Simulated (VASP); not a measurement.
# BaBr2 (P1) in VASP: notebook

One crystal, BaBr2, is run at these levels: PBE; tasks: single point.

Program: VASP 6.6.1. These are calculated values, not measurements. Logs are shortened: lines on timing, memory, paths and dates and some standing lists are left out, and cuts for length are marked.

## Step 1: The crystal as given

The typed cell holds 12 atoms: a = 8.193 Å, b = 4.906 Å, c = 9.819 Å, α = 90.00°, β = 90.00°, γ = 90.00°.

## Step 2: Single point, PBE

INCAR reads:

```
PREC     = Accurate       # precision mode
ENCUT    = 520            # plane-wave cutoff, eV
EDIFF    = 1E-7           # SCF threshold, eV
ISMEAR   = -1             # smearing method
SIGMA    = 0.1            # smearing width, eV
LREAL    = False          # projectors in reciprocal space
LASPH    = True           # aspherical terms in the spheres
NELM     = 100            # most SCF steps
ALGO     = Fast           # electronic algorithm
ISIF     = 2              # what is computed and relaxed
LWAVE    = False          # write WAVECAR
LCHARG   = True           # write CHGCAR
GGA      = PE             # functional
LELF     = True           # ELF
LVHAR    = True         
NBANDS   = 60             # bands
```

KPOINTS reads:

```
regular mesh
0
Gamma
  2 3 2
```

POSCAR reads:

```
BaBr2
1.0
    8.1928120000      0.0000000000      0.0000000000
    0.0000000000      4.9061840000      0.0000000000
    0.0000000000      0.0000000000      9.8192970000
Br Ba
8 4
Direct
    0.0261814869      0.2574077939      0.8421876841
    0.4705796984      0.7499908279      0.3391344615
    0.5299970267      0.2514255478      0.6622637038
    0.9719258784      0.7543123128      0.1613339529
    0.1422976629      0.2473225627      0.4314574658
    0.3601588807      0.7515474348      0.9316536612
    0.6429449376      0.2437366801      0.0729848583
    0.8570575036      0.7476664145      0.5704372726
    0.2421551965      0.2502574302      0.1126607129
    0.2552135946      0.7420720462      0.6144767798
    0.7442785212      0.2522033417      0.3856487893
    0.7567745970      0.7509392228      0.8834814753
```

Potentials or basis: VASP PAW PBE potentials, release 64 (Br, Ba_sv).

Command:

```bash
$ cat potpaw_PBE.64/Br/POTCAR potpaw_PBE.64/Ba_sv/POTCAR > POTCAR
$ mpirun -np 1 vasp_std > vasp.out
```

OUTCAR:

```text
PREC = Accurate
   ENCUT = 520
   EDIFF = 1E-7
   ISMEAR = -1
   LREAL = False
   LASPH = True
   NELM = 100
   ISIF = 2
   GGA = PE

 ion  position               nearest neighbor table
   1  0.026  0.257  0.842-   9 3.19  12 3.30  12 3.35  10 3.76
   2  0.471  0.750  0.339-  10 3.23  11 3.35  11 3.36
   3  0.530  0.251  0.662-  11 3.23  10 3.33  10 3.40  12 3.77  12 3.77
   4  0.972  0.754  0.161-  12 3.25   9 3.32   9 3.35
   5  0.142  0.247  0.431-  10 3.16  10 3.20   9 3.24  11 3.29
   6  0.360  0.752  0.932-   9 3.17   9 3.18  10 3.23  12 3.28
   7  0.643  0.244  0.073-  11 3.18  12 3.19  12 3.24   9 3.31
   8  0.857  0.748  0.570-  11 3.17  12 3.18  11 3.21  10 3.29
   9  0.242  0.250  0.113-   6 3.17   6 3.18   1 3.19   5 3.24   7 3.31   4 3.32   4 3.35
  10  0.255  0.742  0.614-   5 3.16   5 3.20   2 3.23   6 3.23   8 3.29   3 3.33   3 3.40   1 3.76

  11  0.744  0.252  0.386-   8 3.17   7 3.18   8 3.21   3 3.23   5 3.29   2 3.35   2 3.36
  12  0.757  0.751  0.883-   8 3.18   7 3.19   7 3.24   4 3.25   6 3.28   1 3.30   1 3.35   3 3.77
                             3 3.77

  LATTYP: Found a simple orthorhombic cell.
 ALAT       =     4.9061840000
 B/A-ratio  =     1.6698949734
 C/A-ratio  =     2.0014122993

  Lattice vectors:

 A1 = (   0.0000000000,  -4.9061840000,   0.0000000000)
 A2 = (   8.1928120000,   0.0000000000,   0.0000000000)
 A3 = (   0.0000000000,   0.0000000000,   9.8192970000)

Analysis of symmetry for initial positions (statically):
=====================================================================
 Subroutine PRICEL returns:
 Original cell was already a primitive cell.

 Routine SETGRP: Setting up the symmetry group for a
 simple orthorhombic supercell.

 Subroutine GETGRP returns: Found  1 space group operations
 (whereof  1 operations were pure point group operations)
 out of a pool of  8 trial point group operations.

The static configuration has the point symmetry C_1 .

Analysis of symmetry for dynamics (positions and initial velocities):
=====================================================================
 Subroutine PRICEL returns:
 Original cell was already a primitive cell.

 Routine SETGRP: Setting up the symmetry group for a
 simple orthorhombic supercell.

 Subroutine GETGRP returns: Found  1 space group operations
 (whereof  1 operations were pure point group operations)
 out of a pool of  8 trial point group operations.

The dynamic configuration has the point symmetry C_1 .

 Subroutine INISYM returns: Found  1 space group operations
 (whereof  1 operations are pure point group operations),
 and found     1 'primitive' translations

----------------------------------------------------------------------------------------

                                     Primitive cell

  volume of cell :     394.6910

  direct lattice vectors                    reciprocal lattice vectors
     8.192812000  0.000000000  0.000000000     0.122058214  0.000000000  0.000000000
     0.000000000  4.906184000  0.000000000     0.000000000  0.203824398  0.000000000
     0.000000000  0.000000000  9.819297000     0.000000000  0.000000000  0.101840284

  length of vectors
     8.192812000  4.906184000  9.819297000     0.122058214  0.203824398  0.101840284

  position of ions in fractional coordinates (direct lattice)
     0.026181487  0.257407794  0.842187684
     0.470579698  0.749990828  0.339134462
     0.529997027  0.251425548  0.662263704
     0.971925878  0.754312313  0.161333953
     0.142297663  0.247322563  0.431457466
     0.360158881  0.751547435  0.931653661
     0.642944938  0.243736680  0.072984858
     0.857057504  0.747666415  0.570437273
     0.242155197  0.250257430  0.112660713
     0.255213595  0.742072046  0.614476780
     0.744278521  0.252203342  0.385648789
     0.756774597  0.750939223  0.883481475

  ion indices of the primitive-cell ions
   primitive index   ion index
                 1           1
                 2           2
                 3           3
                 4           4
                 5           5
                 6           6
                 7           7
                 8           8
                 9           9
                10          10
                11          11
                12          12

----------------------------------------------------------------------------------------

 KPOINTS: regular mesh

Automatic generation of k-mesh.
 Grid dimensions read from file:
 generate k-points for:    2    3    2

 Generating k-lattice:

  Cartesian coordinates                     Fractional coordinates (reciprocal lattice)
     0.061029107  0.000000000  0.000000000     0.500000000  0.000000000  0.000000000
     0.000000000  0.067941466  0.000000000     0.000000000  0.333333333  0.000000000
     0.000000000  0.000000000  0.050920142     0.000000000  0.000000000  0.500000000

  Length of vectors
     0.061029107  0.067941466  0.050920142

  Shift w.r.t. Gamma in fractional coordinates (k-lattice)
     0.000000000  0.000000000  0.000000000

 Subroutine IBZKPT returns following result:
 ===========================================

 Found      8 irreducible k-points:

 Following reciprocal coordinates:
            Coordinates               Weight
  0.000000  0.000000  0.000000      1.000000
  0.500000  0.000000  0.000000      1.000000
  0.000000  0.333333  0.000000      2.000000
  0.500000  0.333333  0.000000      2.000000
  0.000000  0.000000  0.500000      1.000000
  0.500000  0.000000  0.500000      1.000000
  0.000000  0.333333  0.500000      2.000000
  0.500000  0.333333  0.500000      2.000000
   k-points           NKPTS =      8   k-points in BZ     NKDIM =      8   number of bands    NBANDS=     60
   number of dos      NEDOS =    301   number of ions     NIONS =     12
   total plane-waves  NPLWV = 184320
   dimension x,y,z NGX =    64 NGY =   36 NGZ =   80
   dimension x,y,z NGXF=   128 NGYF=   72 NGZF=  160
   ions per type =               8   4
   NGX,Y,Z   is equivalent  to a cutoff of  12.99, 12.20, 13.54 a.u.
   NGXF,Y,Z  is equivalent  to a cutoff of  25.97, 24.40, 27.09 a.u.
 SYSTEM =  unknown system
   PREC   = accura    normal or accurate (medium, high low for compatibility)
   ISTART =      0    job   : 0-new  1-cont  2-samecut
   ICHARG =      2    charge: 1-file 2-atom 10-const
   ISPIN  =      1    spin polarized calculation?
   LNONCOLLINEAR =      F non collinear calculations
   LSORBIT =      F    spin-orbit coupling
   LASPH  =      T    aspherical Exc in radial PAW
   ENCUT  =  520.0 eV  38.22 Ry    6.18 a.u.  15.23  9.12 18.26*2*pi/ulx,y,z
   NELM   =    100;   NELMIN=  2; NELMDL= -5     # of ELM steps
   EDIFF  = 0.1E-06   stopping-criterion for ELM
   LREAL  =      F    real-space projection
   EDIFFG = 0.1E-05   stopping-criterion for IOM
   NSW    =      0    number of steps for IOM
   IBRION =     -1    ionic relax: 0-MD 1-quasi-New 2-CG
   NFREE  =      0    steps in history (QN), initial steepest desc. (CG)
   ISIF   =      2    stress and relaxation
   ISYM   =      2    0-nonsym 1-usesym 2-fastsym
   POTIM  = 0.5000    time-step for ionic-motion
   TEBEG  =    0.0;   TEEND  =   0.0 temperature during run
   PSTRESS=    0.0 pullay stress
   NELECT =      96.0000    total number of electrons
   NUPDOWN=      -1.0000    fix difference up-down
   EMIN   =  10.00;   EMAX   =-10.00  energy-range for DOS
   EFERMI =   0.00;   METHOD = LEGACY
   ISMEAR =    -1;   SIGMA  =   0.10  broadening in eV -4-tet -1-fermi 0-gaus
   EFERMI_NEDOS =   21; number of points for ismear=-14 and -15
   IALGO  =     68    algorithm
   IMIX   =      4    mixing-type and parameters
     AMIX     =   0.40;   BMIX     =  1.00
     AMIX_MAG =   1.60;   BMIX_MAG =  1.00
  volume/ion in A,a.u.               =      32.89       221.96
  Fermi-wavevector in a.u.,A,eV,Ry     =   1.021910  1.931131 14.208577  1.044301
  Thomas-Fermi vector in A             =   2.155561
   LORBIT       =      0    0 simple, 1 ext, 2 COOP (PROOUT), +10 PAW based schemes
   GGA     = PE    functional components
   LHFCALC =     F    Hartree Fock is set to
   AEXX    =    0.0000 exact exchange contribution
   IVDW    =     0    specifies the selected vdW correction
   LEPSILON=     F    determine dielectric tensor
   LRPA    =     F    only Hartree local field effects (RPA)
 non-spin polarized calculation
 RMM-DIIS sequential band-by-band and
  energy-cutoff  :      520.00
  volume of cell :      394.69
 maximum number of plane-waves:     10641
 NGX is ok and might be reduce to    64
   NGX = 31   NGY = 19   NGZ = 37

 number of electron      96.0000001 magnetization

 Free energy of the ion-electron system (eV)
  ---------------------------------------------------
  ext. energy  EPLUGINS =         0.00000000
  ---------------------------------------------------
  free energy    TOTEN  =       -47.07991748 eV

  energy without entropy =      -47.07991748  energy(sigma->0) =      -47.07991748

 E-fermi :   2.7561     XC(G=0):  -8.5812

 val. band max:        0.4998362084   @ k =   0.0000   0.0000   0.0000
 cond. band min:       4.7768484630   @ k =   0.0000   0.0000   0.0000
 fundamental gap:      4.2770122546
 Fermi energy:         2.7561437883

 k-point     1 :       0.0000    0.0000    0.0000
  band No.  band energies     occupation
      1     -25.2741      2.00000
      2     -25.2451      2.00000
      3     -25.2309      2.00000
      4     -25.2245      2.00000
      5     -12.9778      2.00000
      6     -12.7877      2.00000
[... 52 lines left out ...]
     59       6.5997      0.00000
     60       7.0656      0.00000

 k-point     2 :       0.5000    0.0000    0.0000
  band No.  band energies     occupation
      1     -25.2734      2.00000
      2     -25.2449      2.00000
      3     -25.2301      2.00000
      4     -25.2261      2.00000
      5     -12.9514      2.00000
      6     -12.9233      2.00000
[... 375 lines left out ...]
      4     -25.2213      2.00000
      5     -12.8542      2.00000
      6     -12.8133      2.00000
[... 52 lines left out ...]
     59       6.8303      0.00000
     60       6.8422      0.00000

------------------------ aborting loop because EDIFF is reached ----------------------------------------

  FORCE on cell =-STRESS in cart. coord.  units (eV):
  Direction    XX          YY          ZZ          XY          YZ          ZX
  --------------------------------------------------------------------------------------
  -------------------------------------------------------------------------------------
  Total        6.6823674      7.2434887      7.4773232     -0.0795198      0.3463948     -0.0040558
  in kB       27.1258725     29.4036438     30.3528528     -0.3227963      1.4061275     -0.0164638
  external PRESSURE =      28.9607897 kB  Pullay stress =       0.0000000 kB

 VOLUME and BASIS-vectors are now :
 -----------------------------------------------------------------------------
  energy-cutoff  :      520.00
  volume of cell :      394.69
      direct lattice vectors                 reciprocal lattice vectors
     8.192812000  0.000000000  0.000000000     0.122058214  0.000000000  0.000000000
     0.000000000  4.906184000  0.000000000     0.000000000  0.203824398  0.000000000
     0.000000000  0.000000000  9.819297000     0.000000000  0.000000000  0.101840284

 POSITION                                       TOTAL-FORCE (eV/Angst)
 -----------------------------------------------------------------------------------
      0.21450      1.26289      8.26969        -0.022786     -0.062448     -0.374270
      3.85537      3.67959      3.33006         0.056086     -0.006081     -0.241408
      4.34217      1.23354      6.50296        -0.072891     -0.049711      0.273833
      7.96281      3.70080      1.58419         0.034143     -0.049026      0.264356
      1.16582      1.21341      4.23661        -0.069536     -0.042372     -0.147675
      2.95071      3.68723      9.14818         0.028040     -0.024958     -0.189779
      5.26753      1.19582      0.71666        -0.079495      0.128014     -0.011646
      7.02171      3.66819      5.60129         0.105715      0.074188      0.069195
      1.98393      1.22781      1.10625         0.163547      0.034258      0.347701
      2.09092      3.64074      6.03373        -0.036283      0.093881      0.237300
      6.09773      1.23736      3.78680         0.071025     -0.060005     -0.190192
      6.20011      3.68425      8.67517        -0.177564     -0.035740     -0.037416
 -----------------------------------------------------------------------------------
    total drift:                               -0.000310     -0.000255     -0.000004

  FREE ENERGIE OF THE ION-ELECTRON SYSTEM (eV)
  ---------------------------------------------------
  free  energy   TOTEN  =       -47.0799174778 eV

  energy  without entropy=      -47.0799174764  energy(sigma->0) =      -47.07991748
```

Run time: 3.9 min. Hardware: 1 thread of AMD EPYC 9R45 (Zen 5), shared host; peak memory 0.46 GiB.

What came out:

```
Free energy            : -47.0799 eV
Pressure               : 2.9 GPa
Largest force          : 0.386 eV/Å
Band gap on the k mesh : 4.28 eV, direct
```

Forces on the atoms (eV/Å):
```
Br  -0.023 -0.062 -0.374
Br   0.056 -0.006 -0.241
Br  -0.073 -0.050  0.274
Br   0.034 -0.049  0.264
Br  -0.070 -0.042 -0.148
Br   0.028 -0.025 -0.190
Br  -0.079  0.128 -0.012
Br   0.106  0.074  0.069
Ba   0.164  0.034  0.348
Ba  -0.036  0.094  0.237
Ba   0.071 -0.060 -0.190
Ba  -0.178 -0.036 -0.037
```

Stress tensor (GPa, compression positive):
```
 2.71 -0.03  0.00
-0.03  2.94  0.14
 0.00  0.14  3.04
```

Levels at points of the mesh, in eV from the valence-band top:
| k point | band 44 | band 45 | band 46 | band 47 | band 48 | band 49 | band 50 | band 51 | band 52 | band 53 |
| --- | --- | --- | --- | --- | --- | --- | --- | --- | --- | --- |
| (0.00, 0.00, 0.00) | -0.38 | -0.24 | -0.05 | -0.03 | 0.00 | 4.28 | 4.75 | 4.82 | 4.88 | 5.28 |
| (0.50, 0.00, 0.00) | -0.40 | -0.38 | -0.35 | -0.17 | -0.13 | 4.73 | 4.76 | 5.34 | 5.36 | 5.67 |
| (0.00, 0.00, 0.50) | -0.61 | -0.24 | -0.20 | -0.08 | -0.05 | 4.77 | 4.79 | 4.95 | 4.99 | 5.23 |
| (0.50, 0.00, 0.50) | -0.51 | -0.30 | -0.28 | -0.27 | -0.25 | 5.08 | 5.09 | 5.16 | 5.19 | 5.68 |

Caveat: the k mesh is coarse (spacing up to 0.43 Å⁻¹), so the values aren't converged; spin-orbit coupling is left out, which moves the levels of the heavy elements; an odd mesh through Γ misses points on the zone boundary, where band edges often lie.

(Part 1 of 2 ends here.)
